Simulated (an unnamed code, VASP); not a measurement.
# MgIBr in two plane-wave programs

Aim: how closely do two programs agree when they are given the same cell, functional and k mesh? The cell is taken from a series of runs on this material, whose earlier steps may have relaxed, scaled, displaced or heated it; both programs get it as it stands.

Main program and level: unnamed code; plane waves, with VASP 6.6.1 beside it; PBEsol.

## 1. Set-up

The cell holds 3 atoms: 1 I, 1 Br and 1 Mg. Cell: a = 4.054 Å, b = 4.054 Å, c = 30.399 Å, α = 90.0°, β = 90.0°, γ = 120.0°. As first built, before any earlier steps moved the atoms or strained the cell (in the runner's words): the I of the upper face replaced by Br in a single layer of MgI2. Vacuum lies along c.

Structure file:

```xyz
3
Lattice="4.0536 0.0000 0.0000 -2.0268 3.5105 0.0000 0.0000 0.0000 30.3992" Properties=species:S:1:pos:R:3
I     2.0268    1.1702    8.0865
Br    0.0000    0.0000   11.2586
Mg    0.0000    2.3403    9.8149
```

## 2. VASP: single point, PBEsol

A single point takes one fixed geometry, so differences don't come from the geometry; what else differs is listed under the comparison.

Lines of VASP's logs that name or quote its potential files are left out.

Contents of INCAR:

```
  PREC = Accurate
  ENCUT = 520
  EDIFF = 1E-7
  ISMEAR = 0
  SIGMA = 0.01
  LREAL = F
  LASPH = T
  NELM = 60
  ALGO = Normal
  ISIF = 2
  LWAVE = F
  LCHARG = T
  LDIPOL = T
  IDIPOL = 3
  DIPOL = 0.5 0.5 0.320
  GGA = PS
  LELF = T
  LVHAR = T
  LVACPOTAV = T
  NBANDS = 15
```

Contents of POSCAR:

```
MgIBr
1.0
    4.0535705740      0.0000000029      0.0000000000
   -2.0267852895      3.5104950916      0.0000000000
    0.0000000000      0.0000000000     30.3992174848
I Br Mg
1 1 1
Direct
    0.6666666667      0.3333333333      0.2660116761
    0.0000000000      0.0000000000      0.3703571103
    0.3333333333      0.6666666667      0.3228664312
```

Contents of KPOINTS:

```
Automatic mesh
0
Gamma
  8 8 1
```

PAW data sets: I, Br and Mg (PBE family, release 64).

Launch:

```bash
mpirun -np 1 vasp_std > vasp.out
```

Numbers of over 12 decimals in the logs are rounded to 6 here.

Log:

```text
[banner, memory and clock lines left out]
POSCAR found type information on POSCAR I BrMg
 POSCAR found :  3 types and       3 ions
|                                                                             |
|                                                                             |
|     You enforced a specific xc type in the INCAR file but a different       |
|     [... a line on the potential file left out ...]
|     I HOPE YOU KNOW WHAT YOU ARE DOING!                                     |
|                                                                             |

 LDA part: xc-table for (Slater+PW92), standard interpolation
 POSCAR, INCAR and KPOINTS ok, starting setup
 FFT: planning ... GRIDC
 FFT: planning ... GRID_SOFT
 FFT: planning ... GRID
 WAVECAR not read
 entering main loop
N       E                     dE             d eps       ncg     rms          rms(c)
DAV:   1     0.125158641886E+03    0.12516E+03   -0.41766E+03   300   0.687E+02
DAV:   2     0.111514230107E+02   -0.11401E+03   -0.10466E+03   526   0.117E+02
DAV:   3    -0.859890646412E+01   -0.19750E+02   -0.19590E+02   426   0.628E+01
DAV:   4    -0.930450552620E+01   -0.70560E+00   -0.70520E+00   391   0.148E+01
DAV:   5    -0.931683354167E+01   -0.12328E-01   -0.12326E-01   435   0.216E+00    0.383E+00
DAV:   6    -0.913309139770E+01    0.18374E+00   -0.20181E-01   370   0.217E+00    0.245E+00
DAV:   7    -0.909760189049E+01    0.35490E-01   -0.17322E-01   405   0.194E+00    0.599E-01
DAV:   8    -0.909307107549E+01    0.45308E-02   -0.17388E-02   370   0.730E-01    0.123E-01
DAV:   9    -0.909310651254E+01   -0.35437E-04   -0.17555E-03   440   0.250E-01    0.627E-02
DAV:  10    -0.909310134844E+01    0.51641E-05   -0.46557E-05   412   0.405E-02    0.412E-02
DAV:  11    -0.909310617625E+01   -0.48278E-05   -0.27736E-05   412   0.276E-02    0.175E-02
DAV:  12    -0.909311490513E+01   -0.87289E-05   -0.48442E-06   419   0.117E-02    0.987E-03
DAV:  13    -0.909313369906E+01   -0.18794E-04   -0.47196E-06   384   0.133E-02    0.638E-03
DAV:  14    -0.909314850744E+01   -0.14808E-04   -0.21229E-06   377   0.627E-03    0.335E-03
DAV:  15    -0.909316451580E+01   -0.16008E-04   -0.12478E-06   384   0.601E-03    0.218E-03
DAV:  16    -0.909317959938E+01   -0.15084E-04   -0.10164E-06   370   0.464E-03    0.137E-03
DAV:  17    -0.909319028488E+01   -0.10685E-04   -0.79976E-07   384   0.383E-03    0.129E-03
DAV:  18    -0.909319519564E+01   -0.49108E-05   -0.96248E-08   343   0.188E-03    0.683E-04
DAV:  19    -0.909319794075E+01   -0.27451E-05   -0.34547E-08   341   0.899E-04    0.397E-04
DAV:  20    -0.909319997611E+01   -0.20354E-05   -0.24066E-08   325   0.778E-04    0.567E-04
DAV:  21    -0.909320075318E+01   -0.77707E-06   -0.17569E-08   327   0.521E-04    0.378E-04
DAV:  22    -0.909320118877E+01   -0.43559E-06   -0.68372E-09   339   0.416E-04    0.189E-04
DAV:  23    -0.909320152004E+01   -0.33127E-06   -0.21742E-09   304   0.246E-04    0.232E-04
DAV:  24    -0.909320158319E+01   -0.63148E-07    0.13925E-09   325   0.878E-05
   1 F= -.90932016E+01 E0= -.90932016E+01  d E =-.455217E-15
```

From OUTCAR (step 2):

```text
 ion  position               nearest neighbor table
   1  0.667  0.333  0.266-   3 2.91   3 2.91   3 2.91
   2  0.000  0.000  0.370-   3 2.75   3 2.75   3 2.75
   3  0.333  0.667  0.323-   2 2.75   2 2.75   2 2.75   1 2.91   1 2.91   1 2.91

----------------------------------------------------------------------------------------

  volume of cell :     432.5821

  direct lattice vectors                    reciprocal lattice vectors
     4.053570574  0.000000003  0.000000000     0.246696087  0.142430053  0.000000000
    -2.026785289  3.510495092  0.000000000    -0.000000000  0.284860105  0.000000000
     0.000000000  0.000000000 30.399217485     0.000000000  0.000000000  0.032895584

 Following reciprocal coordinates:
            Coordinates               Weight
  0.000000  0.000000  0.000000      1.000000
  0.125000  0.000000  0.000000      6.000000
  0.250000  0.000000  0.000000      6.000000
  0.375000  0.000000  0.000000      6.000000
  0.500000  0.000000  0.000000      3.000000
  0.125000  0.125000  0.000000      6.000000
  0.250000  0.125000  0.000000     12.000000
  0.375000  0.125000  0.000000     12.000000
  0.250000  0.250000  0.000000      6.000000
  0.375000  0.250000  0.000000      6.000000
   k-points           NKPTS =     10   k-points in BZ     NKDIM =     10   number of bands    NBANDS=     15
   number of dos      NEDOS =    301   number of ions     NIONS =      3
   total plane-waves  NPLWV = 216000
   dimension x,y,z NGX =    30 NGY =   30 NGZ =  240
   dimension x,y,z NGXF=    60 NGYF=   60 NGZF=  480
   ions per type =               1   1   1
   NGX,Y,Z   is equivalent  to a cutoff of  12.30, 12.30, 13.13 a.u.
   NGXF,Y,Z  is equivalent  to a cutoff of  24.61, 24.61, 26.25 a.u.
 SYSTEM =  unknown system
   PREC   = accura    normal or accurate (medium, high low for compatibility)
   ISTART =      0    job   : 0-new  1-cont  2-samecut
   ICHARG =      2    charge: 1-file 2-atom 10-const
   ISPIN  =      1    spin polarized calculation?
[...]
Thomas-Fermi vector in A             =   1.574828
   LORBIT       =      0    0 simple, 1 ext, 2 COOP (PROOUT), +10 PAW based schemes
   GGA     = PS    functional components
   LHFCALC =     F    Hartree Fock is set to
   AEXX    =    0.0000 exact exchange contribution
   IVDW    =     0    specifies the selected vdW correction
   LEPSILON=     F    determine dielectric tensor
   LRPA    =     F    only Hartree local field effects (RPA)
 non-spin polarized calculation
 Gauss-broadening in eV      SIGMA  =   0.01
  energy-cutoff  :      520.00
  volume of cell :      432.58
 maximum number of plane-waves:     11701
   NGX = 15   NGY = 15   NGZ =113

 dipolmoment           0.000000      0.000000     -0.000394 electrons x Angstroem

 number of electron      15.9999997 magnetization

 dipolmoment           0.000000      0.000000      0.004073 electrons x Angstroem

 Free energy of the ion-electron system (eV)
  ---------------------------------------------------
  PAW double counting   =       850.70799534     -767.67584183
  entropy T*S    EENTRO =        -0.00000000
  ext. energy  EPLUGINS =         0.00000000
  ---------------------------------------------------
  free energy    TOTEN  =        -9.09320158 eV

  energy without entropy =       -9.09320158  energy(sigma->0) =       -9.09320158

 E-fermi :  -4.5662

 val. band max:       -4.6178458350   @ k =   0.0000   0.0000   0.0000
 cond. band min:      -1.1379513897   @ k =   0.0000   0.0000   0.0000
 fundamental gap:      3.4798944453
 Fermi energy:        -4.5661908038

 k-point     1 :       0.0000    0.0000    0.0000
  band No.  band energies     occupation
      1     -18.8509      2.00000
      2     -16.4009      2.00000
      3      -8.0486      2.00000
      4      -6.1210      2.00000
      5      -6.1210      2.00000
      6      -5.7336      2.00000
      7      -4.6178      2.00000
      8      -4.6178      2.00000
      9      -1.1380      0.00000
     10       0.2744      0.00000
     11       1.3623      0.00000
     12       1.5131      0.00000
     13       1.8115      0.00000
     14       2.0972      0.00000
     15       2.3851      0.00000

 k-point     2 :       0.1250    0.0000    0.0000
  band No.  band energies     occupation
      1     -18.8113      2.00000
      2     -16.3299      2.00000
      3      -7.9947      2.00000
      4      -6.5480      2.00000
      5      -6.2096      2.00000
      6      -5.6699      2.00000
      7      -5.2201      2.00000
      8      -4.7329      2.00000
      9      -0.6515      0.00000
     10       0.8189      0.00000
     11       1.4254      0.00000
     12       1.5629      0.00000
     13       1.9235      0.00000
     14       2.2137      0.00000
     15       2.2708      0.00000

 k-point     3 :       0.2500    0.0000    0.0000
  band No.  band energies     occupation
      1     -18.7130      2.00000
      2     -16.1469      2.00000
      3      -7.9840      2.00000
      4      -7.2468      2.00000
      5      -6.4092      2.00000
      6      -6.2204      2.00000
      7      -5.5926      2.00000
      8      -4.9860      2.00000
      9      -0.1618      0.00000
     10       0.7427      0.00000
     11       1.5616      0.00000
     12       2.1180      0.00000
     13       2.4074      0.00000
     14       2.5586      0.00000
     15       2.8558      0.00000

------------------------ aborting loop because EDIFF is reached ----------------------------------------

 vacuum level on the upper side and lower side of the slab       (xc-potential included)        -0.091        -0.134

  FORCE on cell =-STRESS in cart. coord.  units (eV):
  Direction    XX          YY          ZZ          XY          YZ          ZX
  --------------------------------------------------------------------------------------
  augment   -43.03222   -43.03222   -43.18772    -0.00000    -0.00000    -0.00000
  -------------------------------------------------------------------------------------
  Total       -0.8208548     -0.8208548     -0.4957589     -0.0000000     -0.0000000     -0.0000000
  in kB       -3.0402439     -3.0402439     -1.8361687     -0.0000000     -0.0000000     -0.0000000
  external PRESSURE =      -2.6388855 kB  Pullay stress =       0.0000000 kB

 VOLUME and BASIS-vectors are now :
 -----------------------------------------------------------------------------
  energy-cutoff  :      520.00
  volume of cell :      432.58
      direct lattice vectors                 reciprocal lattice vectors
     4.053570574  0.000000003  0.000000000     0.246696087  0.142430053  0.000000000
    -2.026785289  3.510495092  0.000000000    -0.000000000  0.284860105  0.000000000
     0.000000000  0.000000000 30.399217485     0.000000000  0.000000000  0.032895584

 POSITION                                       TOTAL-FORCE (eV/Angst)
 -----------------------------------------------------------------------------------
      2.02679      1.17017      8.08655         0.000000     -0.000000      0.155410
      0.00000      0.00000     11.25857        -0.000000      0.000000     -0.155405
     -0.00000      2.34033      9.81489        -0.000000      0.000000     -0.000006
 -----------------------------------------------------------------------------------
    total drift:                               -0.000000      0.000000      0.000248

  FREE ENERGIE OF THE ION-ELECTRON SYSTEM (eV)
  ---------------------------------------------------
  free  energy   TOTEN  =        -9.0932015832 eV

  energy  without entropy=       -9.0932015832  energy(sigma->0) =       -9.09320158

 vacuum level on the upper side and lower side of the slab         1.725         1.673

[... 7 further parts left out ...]
```

## 3. The unnamed code: single point, PBEsol

The unnamed code runs on its default PAW (the set named soft_2) files.

The same cell, functional and mesh now go to the unnamed code, which takes its cutoff from its data sets.

Contents of input.yaml:

```yaml
crystal:
  lattice:
    - [4.053570574, 2.9e-09, 0.0]
    - [-2.0267852895, 3.5104950916, 0.0]
    - [0.0, 0.0, 30.3992174848]
  atoms:
    - { symbol: I, position: [0.6666666667, 0.3333333333, 0.2660116761] }
    - { symbol: Br, position: [0.0, 0.0, 0.3703571103] }
    - { symbol: Mg, position: [0.3333333333, 0.6666666667, 0.3228664312] }
  periodic: [true, true, false]
kpoints:
  mp_grid: { grid: [8, 8, 1] }
scf:
  occupations: { method: fixed }
hamiltonian:
  xc: pbesol
  pseudopotentials: { kind: paw }
output:
  optics:
    e_range: [0, 20]
    de: 0.05
    sigma: 0.15
    nscf_kmesh: { grid: [15, 15, 1] }
    bands: { spectra_wanted_up_to: 20 }
```

Launch:

```bash
dft run input.yaml --threads 4 --pin off --max-ram 8192MiB --backend cpu --events-out ev --progress --plain --runs-dir out
```

Log:

```text
Engine: dft, aarch64-unknown-linux-gnu
Pseudopotentials: kind: paw
Pseudopotential: I, paw, valence charge 17, recommended cutoff 420 eV (normal), I.paw
Pseudopotential: Br, paw, valence charge 7, recommended cutoff 420 eV (normal), Br.paw
Pseudopotential: Mg, paw, valence charge 10, recommended cutoff 420 eV (normal), Mg.paw
Functional definition: PBEsol
  exchange = pbesol_x
  correlation = pbesol_c
Crystal: 3 atoms, lattice volume = 432.582 Å³
Basis set: ecut = 420 eV, 8429 PW (Γ)
Bands: 21, of which v1, the nominal top of the filled ones, is band 17 counted from 1 (16 counted from 0)
Symmetry: 6 space group operations
Space group: P3m1 (ITA 156), of the structure as read, at distance tolerance 7.6e-5 Å
k-points: 10 of 64 (time reversal used)
Non-local potential: I, projectors of the file, l = 0: 2, l = 1: 2, l = 2: 2, l = 3: 2
Non-local potential: Br, projectors of the file, l = 0: 2, l = 1: 2, l = 2: 2
Non-local potential: Mg, projectors of the file, l = 0: 3, l = 1: 2, l = 2: 1
PAW form: soft (Blöchl's): semilocal exchange-correlation on the pseudo side does not see the compensation charge
PAW frozen core: I, regenerated for the run's functional, and the local potential with it (the file was generated under x = pbe(κ = 0.804, μ = 0.219515), c = pbe(β = 0.066725))
PAW frozen core: Br, regenerated for the run's functional, and the local potential with it (the file was generated under x = pbe(κ = 0.804, μ = 0.219515), c = pbe(β = 0.066725))
PAW frozen core: Mg, regenerated for the run's functional, and the local potential with it (the file was generated under x = pbe(κ = 0.804, μ = 0.219515), c = pbe(β = 0.066725))
PAW one-centre angular grid: I, 590 points (default); XC on 64 Gauss nodes
PAW one-centre angular grid: Br, 110 points (default); XC on 64 Gauss nodes
PAW one-centre angular grid: Mg, 110 points (default); XC on 64 Gauss nodes
Initial density: superposition of atomic densities (neutral atoms: chi_scale 0, normalization atom), corrected by the library's trained network
Initial wavefunctions: pseudopotential atomic-orbital guess
Functional: x = pbesol(κ = 0.804, μ = 0.123457), c = pbesol(β = 0.046)
SCF iter   1: F=—  HF=-12084.585699 eV  |F-HF|=—  |Δ(HF+E_count)|=         —  Δρ=9.99e-4  dr2=9.14e-3  ethr=1.77e-3  ⟨swp⟩=9.6  Hψ=1289  notcnv=0  defer=22
preconditioner: auto → none  [insulator: Δε(μ)=3.409 eV  Ē_g=10.493 eV  n_scr=16 (ndim 8)  ℏωp=7.1 eV  f_vac=0.767  ε∞_Penn≈1.5]
SCF iter   2: F=—  HF=-12084.582286 eV  |F-HF|=—  |Δ(HF+E_count)|=   3.41e-3  Δρ=6.62e-4  dr2=1.00e-2  ethr=2.69e-5  ⟨swp⟩=7.5  Hψ=700  notcnv=0  defer=20
SCF iter   3: F=—  HF=-12084.580785 eV  |F-HF|=—  |Δ(HF+E_count)|=   1.50e-3  Δρ=3.13e-4  dr2=1.36e-3  ethr=2.69e-5  ⟨swp⟩=6.0  Hψ=424  notcnv=0  defer=20
SCF iter   4: F=—  HF=-12084.580717 eV  |F-HF|=—  |Δ(HF+E_count)|=   6.83e-5  Δρ=1.19e-4  dr2=6.29e-5  ethr=4.00e-6  ⟨swp⟩=4.0  Hψ=321  notcnv=0  defer=20
SCF iter   5: F=—  HF=-12084.580747 eV  |F-HF|=—  |Δ(HF+E_count)|=   3.04e-5  Δρ=3.00e-5  dr2=7.00e-6  ethr=1.85e-7  ⟨swp⟩=3.7  Hψ=451  notcnv=0  defer=20
SCF iter   6: F=—  HF=-12084.580751 eV  |F-HF|=—  |Δ(HF+E_count)|=   3.95e-6  Δρ=7.27e-6  dr2=3.75e-7  ethr=2.06e-8  ⟨swp⟩=3.2  Hψ=327  notcnv=0  defer=20
SCF iter   7: F=—  HF=-12084.580802 eV  |F-HF|=—  |Δ(HF+E_count)|=   5.10e-5  Δρ=2.56e-6  dr2=1.95e-8  ethr=1.10e-9  ⟨swp⟩=3.1  Hψ=343  notcnv=0  defer=20
SCF iter   8: F=—  HF=-12084.580802 eV  |F-HF|=—  |Δ(HF+E_count)|=   1.43e-8  Δρ=5.50e-7  dr2=8.28e-10  ethr=5.75e-11  ⟨swp⟩=3.8  Hψ=483  notcnv=0  defer=20
SCF iter   9: F=—  HF=-12084.580802 eV  |F-HF|=—  |Δ(HF+E_count)|=   2.21e-9  Δρ=1.06e-7  dr2=3.34e-11  ethr=2.44e-12  ⟨swp⟩=3.1  Hψ=359  notcnv=0  defer=20
SCF iter  10: F=-12084.580802 eV  HF=-12084.580802 eV  |F-HF|=4.18e-11  |Δ(HF+E_count)|=  1.42e-10  Δρ=2.34e-8  dr2=1.78e-12  ethr=1.00e-12  ⟨swp⟩=20.3  Hψ=1445  notcnv=0
SCF 1 converged in 10 iterations: F = -12084.580802 eV  dr2 = 1.78e-12
  greatest PAW one-centre occupation: 1.000 electrons in one spin orbital (limit 2), on the Mg atom at site 2 (counted from 0), in its partial waves of l = 0
NSCF: frozen V_eff on 27 k-points
NSCF: frozen V_eff on 1 k-points
[...]
output.optics: what the bands over the 131 summed would add to eps1, eps2 and the energy-loss function is held between a lower and an upper bound (3 Lanczos steps). eps1, eps2 and their loss function (loss_summed_bands) are given on every row as the summed bands alone make them. Along an axis, on a row where the two bounds hold the loss function to about 1 % of the greater of itself and 0.5 % of |1/eps|, its cell (loss_completed) is given, with the completed eps1 and eps2 that it is formed of (a cell that is left empty reads nan in the table and null in the record). The two bounds hold it so along every axis on all 401 rows up to 20.000 eV. [rest of the remark cut]
SCF converged after 10 iterations
Free energy (F): -12084.580802 eV
Harris-Foulkes:  -12084.580802 eV  (|F-HF|=4.18e-11)
Internal energy: -12084.580802 eV  (E = F + TS)
E sigma→0 (E₀):  -12084.580802 eV
Fermi energy:    -6.322427 eV
--- Per-component energies (eV) ---
  E_band       = -1126.547813
  E_kinetic    = 398.389949
  E_local      = -48194.653059  (includes V_loc(G=0)·N_el)
  E_nonlocal   = 77.982237
  E_hartree    = 23659.198931
  E_xc         = -417.222431
  E_vxc        = -269.237077  (∫ρ·V_xc dr)
  E_paw        = -7221.658971  (= ΣΔE_a)
  E_vpaw       = -457.427842  (= ΣTr[D̂ρ^β])
  E_aug_tail   = -0.000007  (compensation charges beyond the density's cutoff)
  E_ewald      = 19612.819275
  E_core_change = 0.563275  (= ΣΔE_core)
  E_smearing   = -0.000000  (= −TS)
  E_closure    = 0.000000  (closes the sum)
  Σ components = -12084.580802   (vs F -12084.580802, Δ=0.00e0)
--- Band table (eV; the first three rows and the last of 10) ---
  k-point 0: bands = [... 13 lower, -7.8189, -7.4357, -6.3224, -6.3224, -2.8308, -1.4196 (-1.4196°), -0.3397, -0.1691]
  k-point 1: bands = [... 13 lower, -7.9072, -7.3718, -6.9232, -6.4371, -2.3449, -0.8750 (-0.8750°), -0.2737, -0.1311]
  k-point 2: bands = [... 13 lower, -8.1061, -7.9207, -7.2955, -6.6896, -1.8535, -0.9486 (-0.9486°), -0.1297, 0.4230]
  k-point 9: bands = [... 13 lower, -9.1250, -8.4657, -7.6677, -7.3190, -1.7518, 0.0761, 0.4233, 1.0546]
  ° read free of the cell's end (the report's vacuum.weakly_bound_levels)
```

Wall time 2 min (4 threads of Arm Neoverse V2, shared host); peak memory 1.9 GiB.

## 4. Side by side

Known differences besides the potentials themselves: fixed occupations in the unnamed code, narrow Gaussian smearing in VASP; the unnamed code cuts the interaction across the vacuum, VASP repeats the sheet with a dipole correction (LDIPOL); the data sets hold 34 valence electrons in the unnamed code (on its default PAW (the set named soft_2) files) and 16 in VASP; the cutoff is 420 eV in the unnamed code and 520 eV in VASP; the unnamed code makes its cores anew for this functional, VASP keeps those of its PBE data sets. Total energies have different zeros and are not compared.

Compared:

```csv
quantity,unnamed code,VASP,difference
gap on the k mesh (eV),3.492,3.480,+0.012
```

A gap on the mesh is an upper bound, since the band edges may lie between its points. Where the cell holds vacuum, a pressure given here is an average over it and none of the material.

## 5. Results

```yaml
difference_in_gap_on_the_k_mesh_single_point_pbesol: 0.012 eV
```

In words: The difference in gap on the k mesh is 0.012 eV (single point, PBEsol), within the 0.08 eV picked in this series as the mark of a large difference. The data sets hold unlike numbers of valence electrons (34 in the unnamed code and 16 in VASP), so part of the differences may come from the potentials. Such differences can come from data sets, numerical settings and the points named under the comparisons, not from the functional's error against experiment.

[Lines on the potential files, build, host, timing and source positions are cut from VASP's logs without a mark.]

[Logs are printed without paths, hosts, clocks, repeated set-up lines and the standing remarks that a program may print on its own settings, such as how far it seeks lower states.]

[Hosts, paths, dates, database ids (printed as entryN), source tags and the programs' standing remarks are cut or masked in the printed files.]

[VASP runs that did not converge can be left out without a line of their own.]
